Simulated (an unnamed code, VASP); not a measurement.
## Cross-check of C (amorphous film on crystalline C, (100)) between VASP and the unnamed code

One calculation is typed for both programs; each brings its own data sets. How far apart do they land? The cell is taken from a series of runs on this material, whose earlier steps may have relaxed, scaled, displaced or heated it; both programs get it as it stands.

Method: plane waves, with VASP 6.6.1 beside it; RPBE, in the unnamed code.

### Step 1. The starting structure

The cell holds 216 atoms: 216 C. Cell: a = 10.698 Å, b = 10.698 Å, c = 22.983 Å, α = 90.0°, β = 90.0°, γ = 90.0°. It derives from C (diamond C). As first built, before any earlier steps moved the atoms or strained the cell (in the runner's words): A 3 x 3 x 3 block of diamond C (a = 3.566 A) with its (100) planes normal to z; the lower 33 % held fixed, the rest melted at 8000 K for 10 ps and cooled to 300 K at 100 K/ps with the Tersoff potential (Tersoff, Phys. Rev. B 39, 5566 (1989)); then all atoms free for 10 ps at 300 K, under. . Vacuum lies along c.

### Step 2. The unnamed code: single point, RPBE

The unnamed code runs on its default PAW (the set named soft_2) files.

With cell and atoms fixed, the geometry can't cause a difference; cores, projectors, grids and the points listed under the comparison can.

input.yaml

```yaml
crystal:
  lattice:
    - [10.698, 0.0, 0.0]
    - [0.0, 10.698, 0.0]
    - [0.0, 0.0, 22.98329]
  atoms:
    - { symbol: C, position: [0.05314, 0.12982, 0.90332] }
    - { symbol: C, position: [0.17165, 0.18278, 0.93204] }
    - { symbol: C, position: [0.0963, 0.25806, 0.97688] }
    - { symbol: C, position: [0.17117, 0.3398, 0.01651] }
    - { symbol: C, position: [0.25677, 0.09513, 0.97123] }
    - { symbol: C, position: [0.33902, 0.17835, 0.01516] }
    - { symbol: C, position: [0.22767, 0.30108, 0.90511] }
    - { symbol: C, position: [0.34112, 0.34815, 0.93895] }
    - { symbol: C, position: [0.13616, 0.39251, 0.90258] }
    - { symbol: C, position: [0.17648, 0.51278, 0.93453] }
    - { symbol: C, position: [0.08416, 0.58775, 0.9737] }
    - { symbol: C, position: [0.16788, 0.68121, 0.01594] }
    - { symbol: C, position: [0.25993, 0.43688, 0.97925] }
    - { symbol: C, position: [0.33243, 0.51882, 0.02013] }
    - { symbol: C, position: [0.22321, 0.6348, 0.90762] }
    - { symbol: C, position: [0.33632, 0.68825, 0.93951] }
    - { symbol: C, position: [0.13051, 0.7262, 0.906] }
    - { symbol: C, position: [0.18079, 0.84171, 0.93639] }
    - { symbol: C, position: [0.08733, 0.93026, 0.97031] }
    - { symbol: C, position: [0.16821, 0.01016, 0.01067] }
    - { symbol: C, position: [0.25738, 0.76478, 0.98413] }
    - { symbol: C, position: [0.34068, 0.84948, 0.02414] }
    - { symbol: C, position: [0.29828, 0.89375, 0.9085] }
    - { symbol: C, position: [0.34847, 0.00823, 0.93885] }
    - { symbol: C, position: [0.46413, 0.06248, 0.91053] }
    - { symbol: C, position: [0.50819, 0.18385, 0.93918] }
    - { symbol: C, position: [0.41794, 0.25906, 0.97937] }
    - { symbol: C, position: [0.5056, 0.35096, 0.02233] }
    - { symbol: C, position: [0.59804, 0.11051, 0.98179] }
    - { symbol: C, position: [0.67911, 0.19349, 0.01972] }
[... 180 atom lines left out ...]
    - { symbol: C, position: [0.53832, 0.86776, 0.40737] }
    - { symbol: C, position: [0.79555, 0.40465, 0.43812] }
    - { symbol: C, position: [0.9814, 0.49601, 0.36848] }
    - { symbol: C, position: [0.04832, 0.23547, 0.2882] }
    - { symbol: C, position: [0.6857, 0.3519, 0.40013] }
    - { symbol: C, position: [0.99822, 0.65316, 0.21386] }
kpoints:
  mp_grid: { grid: [1, 1, 1] }
hamiltonian:
  xc: rpbe
scf:
  occupations: { method: gaussian, width: 0.05 }
output:
  forces: true
  eigenvalues: true
```

Command:

```console
$ dft run input.yaml --threads 4 --pin off --max-ram 8192MiB --backend cpu --events-out ev --progress --plain --runs-dir out
```

Numbers of over 12 decimals in the logs are rounded to 6 here.

Output:

```text
Engine: dft, x86_64-unknown-linux-gnu
Pseudopotentials: kind: paw
Pseudopotential: C, paw, valence charge 4, recommended cutoff 420 eV (normal), C.paw
Functional definition: RPBE
  parameter kappa = 0.804
  parameter beta = 0.066725
  exchange = rpbe_x(kappa = kappa, mu = beta*pi^2/3)
  correlation = pbe_c(beta = beta)
Crystal: 216 atoms, lattice volume = 2630.373 Å³
Basis set: ecut = 420 eV, 51353 PW (Γ), exchange–correlation on 144×144×320 points (8 copies of the dense FFT grid, shifted against one another)
Bands: 648, of which v1, the nominal top of the filled ones, is band 432 counted from 1 (431 counted from 0)
Symmetry: 1 space group operations
Space group: P1 (ITA 1), of the structure as read, at distance tolerance 1.4e-4 Å
k-points: 1
Non-local potential: C, projectors of the file, l = 0: 2, l = 1: 2, l = 2: 1
PAW form: soft (Blöchl's): semilocal exchange-correlation on the pseudo side does not see the compensation charge
PAW frozen core: C, regenerated for the run's functional, and the local potential with it (the file was generated under x = pbe(κ = 0.804, μ = 0.219515), c = pbe(β = 0.066725))
PAW one-centre angular grid: C, 110 points (default); XC on 64 Gauss nodes
Initial density: superposition of atomic densities (neutral atoms: chi_scale 0, normalization atom), corrected by the library's trained network
Initial wavefunctions: pseudopotential atomic-orbital guess
Functional: x = rpbe, c = pbe(β = 0.066725)
SCF iter   1: F=—  HF=-54219.658293 eV  |F-HF|=—  |Δ(HF+E_count)|=         —  Δρ=1.73e-2  dr2=4.82e1  ethr=1.77e-3  ⟨swp⟩=7.0  Hψ=3097  notcnv=0  defer=147
preconditioner: auto → LDOS  [insulator: Δε(μ)=0.066 eV  Ē_g=13.593 eV  σ=0.050 eV  W_gap=0.65  n_scr=508 (ndim 8)  ℏωp=21.3 eV  f_vac=0.313  D(μ)=39.85/eV (n_scr^D=192)  ε∞_Penn≈3.5  β→1.0]
SCF iter   2: F=—  HF=-54218.094015 eV  |F-HF|=—  |Δ(HF+E_count)|=    1.56e0  Δρ=8.30e-3  dr2=3.59e0  ethr=1.77e-3  ⟨swp⟩=2.0  Hψ=875  notcnv=0  defer=201
SCF iter   3: F=—  HF=-54217.742164 eV  |F-HF|=—  |Δ(HF+E_count)|=   3.52e-1  Δρ=4.08e-3  dr2=9.29e-1  ethr=4.15e-4  ⟨swp⟩=4.0  Hψ=828  notcnv=0  defer=53
automatic band count: iteration 3 solves 500 bands in place of 648: the levels show a gap, and the empty bands left out lie too high to hold charge; the band table lists the bands solved (type scf.n_extra_bands for more)
SCF iter   4: F=—  HF=-54217.601671 eV  |F-HF|=—  |Δ(HF+E_count)|=   1.40e-1  Δρ=1.22e-3  dr2=8.25e-2  ethr=1.08e-4  ⟨swp⟩=4.0  Hψ=1466  notcnv=0  defer=201
automatic band count: iteration 4 solves 648 bands in place of 500: the levels no longer show a gap clear of their residuals, so the SCF keeps every band
SCF iter   5: F=—  HF=-54217.597906 eV  |F-HF|=—  |Δ(HF+E_count)|=   3.77e-3  Δρ=6.91e-4  dr2=2.73e-2  ethr=9.55e-6  ⟨swp⟩=2.0  Hψ=1011  notcnv=0  defer=201
SCF iter   6: F=—  HF=-54217.596261 eV  |F-HF|=—  |Δ(HF+E_count)|=   1.65e-3  Δρ=3.35e-4  dr2=6.18e-3  ethr=3.16e-6  ⟨swp⟩=2.0  Hψ=829  notcnv=0  defer=201
SCF iter   7: F=—  HF=-54217.595989 eV  |F-HF|=—  |Δ(HF+E_count)|=   2.72e-4  Δρ=1.81e-4  dr2=1.51e-3  ethr=7.15e-7  ⟨swp⟩=2.0  Hψ=841  notcnv=0  defer=201
SCF iter   8: F=—  HF=-54217.595992 eV  |F-HF|=—  |Δ(HF+E_count)|=   3.12e-6  Δρ=9.15e-5  dr2=3.63e-4  ethr=1.74e-7  ⟨swp⟩=2.0  Hψ=737  notcnv=0  defer=201
SCF iter   9: F=—  HF=-54217.595983 eV  |F-HF|=—  |Δ(HF+E_count)|=   9.25e-6  Δρ=4.90e-5  dr2=1.00e-4  ethr=4.20e-8  ⟨swp⟩=2.0  Hψ=775  notcnv=0  defer=201
SCF iter  10: F=—  HF=-54217.595987 eV  |F-HF|=—  |Δ(HF+E_count)|=   3.82e-6  Δρ=2.55e-5  dr2=2.71e-5  ethr=1.16e-8  ⟨swp⟩=2.0  Hψ=778  notcnv=0  defer=201
SCF iter  11: F=—  HF=-54217.597887 eV  |F-HF|=—  |Δ(HF+E_count)|=   1.90e-3  Δρ=1.39e-5  dr2=8.21e-6  ethr=3.13e-9  ⟨swp⟩=2.0  Hψ=778  notcnv=0  defer=201
SCF iter  12: F=—  HF=-54217.597887 eV  |F-HF|=—  |Δ(HF+E_count)|=   1.64e-7  Δρ=7.87e-6  dr2=2.78e-6  ethr=9.50e-10  ⟨swp⟩=2.0  Hψ=778  notcnv=0  defer=201
SCF iter  13: F=—  HF=-54217.597887 eV  |F-HF|=—  |Δ(HF+E_count)|=   1.08e-7  Δρ=4.22e-6  dr2=7.88e-7  ethr=3.22e-10  ⟨swp⟩=2.0  Hψ=841  notcnv=0  defer=201
SCF iter  14: F=—  HF=-54217.597887 eV  |F-HF|=—  |Δ(HF+E_count)|=   1.01e-8  Δρ=2.16e-6  dr2=1.96e-7  ethr=9.12e-11  ⟨swp⟩=2.0  Hψ=876  notcnv=0  defer=201
SCF iter  15: F=-54217.597887 eV  HF=-54217.597887 eV  |F-HF|=4.10e-8  |Δ(HF+E_count)|=   5.52e-9  Δρ=1.15e-6  dr2=5.79e-8  ethr=1.16e-11  ⟨swp⟩=25.0  Hψ=4488  notcnv=0
SCF 1 converged in 15 iterations: F = -54217.597887 eV  dr2 = 5.79e-8
  greatest PAW one-centre occupation: 0.699 electrons in one spin orbital (limit 2), on the C atom at site 136 (counted from 0), in its partial waves of l = 0
SCF converged after 15 iterations
Free energy (F): -54217.597887 eV
Harris-Foulkes:  -54217.597887 eV  (|F-HF|=4.10e-8)
Internal energy: -54217.541027 eV  (E = F + TS)
E sigma→0 (E₀):  -54217.569457 eV
Entropy (-TS):   -0.056860 eV (-0.263 meV/atom)
[...]
atom 169  C     -0.53372061     0.82122183     2.25663917
  atom 170  C      0.21118551     0.76730308    -1.11593171
  atom 171  C      0.01367543    -0.03281646    -0.00556525
  atom 172  C      0.10677494     0.05891388     0.04257057
  atom 173  C      0.00138978     0.09514241    -0.01132997
  atom 174  C      0.03491117     0.04232029    -0.04801415
  atom 175  C      0.80320827     0.71056430    -1.98503513
  atom 176  C      0.00712868     0.02062852    -0.03680346
  atom 177  C     -0.38941304     0.54329594     2.23583805
  atom 178  C      0.03267920     0.00289328     0.01420717
  atom 179  C     -0.09869560     0.03222973    -0.00436693
  atom 180  C     -0.05196834     0.03442835     0.01338163
  atom 181  C      0.14000441    -0.21167387     0.53285869
  atom 182  C      0.10094572     0.00652135     0.09479188
  atom 183  C      0.10620254     0.16400268    -0.00104810
  atom 184  C      0.37830233    -0.44698248    -1.06958864
  atom 185  C      2.45426374     0.86626927    -0.27379101
  atom 186  C      0.06788763     0.76118290    -2.05563314
  atom 187  C     -0.05874800    -0.01269958    -0.06847306
  atom 188  C      0.11437305    -0.11195719    -0.14819077
  atom 189  C      1.25851720     1.21859582     3.60563496
  atom 190  C     -0.05294767    -0.00991496     0.00238743
  atom 191  C     -0.01687175    -0.05544941    -0.01411071
  atom 192  C     -0.47059990    -0.01643907     0.00574283
[...]
atom 209  C     -0.01234618    -0.01596556     0.01894918
  atom 210  C     -0.48032005     0.04564458    -0.21164738
  atom 211  C      0.00382275     0.07684738     0.05911157
  atom 212  C      0.03518498     0.02210359    -0.03468199
  atom 213  C     -0.25571118    -0.13908250    -0.31634100
  atom 214  C      0.08751266    -0.08900362     0.06907414
  atom 215  C      0.00399513     0.05664596    -0.00232326
  atom 216  C     -0.11626804     0.21967543    -3.17148857
  max |Σ_I F_I| component: 4.42e-5 eV/Å
--- Band table (eV) ---
  k-point 0: bands = [... 428 lower, 3.3151, 3.3401, 3.3761, 3.4630, 3.5068, 3.5397, 3.5573, 3.6938, ... 212 higher]
```

It took 60 s on 4 threads of AMD EPYC 7R43 (Zen 3), shared host; peak memory 4.2 GiB.

In the SCF lines HF is the Harris–Foulkes energy and dr2 the Hartree energy of the density residual, in eV; the loop may stop once dr2 is under the threshold and the program's other checks hold. Hψ counts applications of the Hamiltonian.

### Step 3. VASP: single point, RPBE

The same cell, functional, mesh and smearing now go to VASP, with its own data sets.

Lines of VASP's logs that name or quote its potential files are left out.

INCAR

```
SYSTEM = C
PREC = Accurate
ENCUT = 520
EDIFF = 1E-06
NELM = 120
ISMEAR = 0
SIGMA = 0.05
LREAL = Auto
ALGO = Normal
GGA = RP
NBANDS = 583
LORBIT = 11
LWAVE = .FALSE.
LCHARG = .FALSE.
ISIF = 2
LASPH = .TRUE.
GGA_COMPAT = .FALSE.
```

POSCAR

```
C
1.0
   10.6980000000      0.0000000000      0.0000000000
    0.0000000000     10.6980000000      0.0000000000
    0.0000000000      0.0000000000     22.9832900000
C
216
Direct
    0.0531400000      0.1298200000      0.9033200000
    0.1716500000      0.1827800000      0.9320400000
    0.0963000000      0.2580600000      0.9768800000
    0.1711700000      0.3398000000      0.0165100000
    0.2567700000      0.0951300000      0.9712300000
    0.3390200000      0.1783500000      0.0151600000
    0.2276700000      0.3010800000      0.9051100000
    0.3411200000      0.3481500000      0.9389500000
    0.1361600000      0.3925100000      0.9025800000
    0.1764800000      0.5127800000      0.9345300000
    0.0841600000      0.5877500000      0.9737000000
    0.1678800000      0.6812100000      0.0159400000
    0.2599300000      0.4368800000      0.9792500000
    0.3324300000      0.5188200000      0.0201300000
    0.2232100000      0.6348000000      0.9076200000
    0.3363200000      0.6882500000      0.9395100000
    0.1305100000      0.7262000000      0.9060000000
    0.1807900000      0.8417100000      0.9363900000
    0.0873300000      0.9302600000      0.9703100000
    0.1682100000      0.0101600000      0.0106700000
    0.2573800000      0.7647800000      0.9841300000
    0.3406800000      0.8494800000      0.0241400000
    0.2982800000      0.8937500000      0.9085000000
    0.3484700000      0.0082300000      0.9388500000
    0.4641300000      0.0624800000      0.9105300000
    0.5081900000      0.1838500000      0.9391800000
    0.4179400000      0.2590600000      0.9793700000
    0.5056000000      0.3509600000      0.0223300000
    0.5980400000      0.1105100000      0.9817900000
    0.6791100000      0.1934900000      0.0197200000
[... 180 atom lines left out ...]
    0.5383200000      0.8677600000      0.4073700000
    0.7955500000      0.4046500000      0.4381200000
    0.9814000000      0.4960100000      0.3684800000
    0.0483200000      0.2354700000      0.2882000000
    0.6857000000      0.3519000000      0.4001300000
    0.9982200000      0.6531600000      0.2138600000
```

KPOINTS

```
Automatic mesh
0
Gamma
1 1 1
0 0 0
```

The projector-augmented-wave data sets are C (PBE family, release 64).

Command:

```console
$ export OMP_NUM_THREADS=3
$ mpirun -np 1 vasp_gam
```

Output:

```text
[banner, memory and clock lines left out]
running    1 mpi-ranks, on    1 nodes
[...]
Offloading initialized ...    1 GPUs detected
[...]
|                                                                             |
|               ----> ADVICE to this user running VASP <----                  |
|                                                                             |
|     You enforced a specific xc type in the INCAR file but a different       |
|     [... a line on the potential file left out ...]
|     I HOPE YOU KNOW WHAT YOU ARE DOING!                                     |
|                                                                             |

 LDA part: xc-table for (Slater+PW92), standard interpolation
 POSCAR, INCAR and KPOINTS ok, starting setup
[...]
entering main loop
       N       E                     dE             d eps       ncg     rms          rms(c)
DAV:   1     0.637509804264E+04    0.63751E+04   -0.48089E+05  1166   0.142E+03
DAV:   2    -0.104844760422E+04   -0.74235E+04   -0.70112E+04  1445   0.332E+02
DAV:   3    -0.167963892419E+04   -0.63119E+03   -0.60802E+03  1404   0.939E+01
DAV:   4    -0.170495087915E+04   -0.25312E+02   -0.25109E+02  1508   0.197E+01
[...]
DAV:  34    -0.163646008235E+04   -0.19468E-05   -0.14656E-07   860   0.321E-04    0.395E-04
DAV:  35    -0.163646008350E+04   -0.11476E-05   -0.11375E-07   844   0.239E-04    0.294E-04
DAV:  36    -0.163646008413E+04   -0.62880E-06   -0.78850E-08   804   0.194E-04
   1 F= -.16364601E+04 E0= -.16364316E+04  d E =-.570309E-01
```

OUTCAR, selected parts (step 3):

```text
  FREE ENERGIE OF THE ION-ELECTRON SYSTEM (eV)
  ---------------------------------------------------
  free  energy   TOTEN  =     -1636.4600841257 eV

  energy  without entropy=    -1636.4030531829  energy(sigma->0) =    -1636.43156865
```

### Step 4. Side by side

Known differences besides the potentials themselves: the cutoff is 420 eV in the unnamed code and 520 eV in VASP (PREC = Accurate, projectors in real space); the unnamed code makes its cores anew for this functional, VASP keeps those of its PBE data sets. Total energies have different zeros and are not compared.

Forces on 10 of the 216 atoms, those with the largest forces and the largest differences (eV/Å; atoms numbered as in POSCAR):

| atom | unnamed code x, y, z | VASP x, y, z |
| --- | --- | --- |
| C1 | 0.876, -0.792, 0.253 | 0.931, -0.830, 0.222 |
| C3 | -1.325, 1.296, 5.291 | -1.331, 1.304, 5.278 |
| C21 | -0.414, 0.532, 4.570 | -0.412, 0.547, 4.576 |
| C23 | -0.880, 0.776, 0.187 | -0.930, 0.819, 0.153 |
| C37 | -0.317, 0.480, 4.447 | -0.313, 0.478, 4.454 |
| C39 | -0.862, 0.880, 0.337 | -0.908, 0.931, 0.305 |
| C43 | -0.089, 0.124, 4.460 | -0.091, 0.122, 4.460 |
| C53 | 0.010, 0.198, 4.415 | 0.007, 0.193, 4.413 |
| C59 | 1.242, -1.312, 5.708 | 1.242, -1.331, 5.709 |
| C79 | -2.766, -2.861, 1.054 | -2.776, -2.864, 1.031 |

The forces differ by 19 meV/Å r.m.s., which is 2.0 % of the r.m.s. force of 0.973 eV/Å (both taken over all components). Where the cell holds vacuum, a pressure given here is an average over it and none of the material.

### Step 5. Outcome

```yaml
r_m_s_force_difference_single_point_rpbe: 2.0 % of the r.m.s. force
```

In words: The r.m.s. force difference is 2.0 % of the r.m.s. force (single point, RPBE), within the 3 % picked in this series as the mark of a large difference. Such differences can come from data sets, numerical settings and the points named under the comparisons, not from the functional's error against experiment.

[Lines on the potential files, build, host, timing and source positions are cut from VASP's logs without a mark.]

[Logs are printed without paths, hosts, clocks, repeated set-up lines and the standing remarks that a program may print on its own settings, such as how far it seeks lower states.]

[Hosts, paths, dates, database ids (printed as entryN), source tags and the programs' standing remarks are cut or masked in the printed files.]

[VASP runs that did not converge can be left out without a line of their own.]
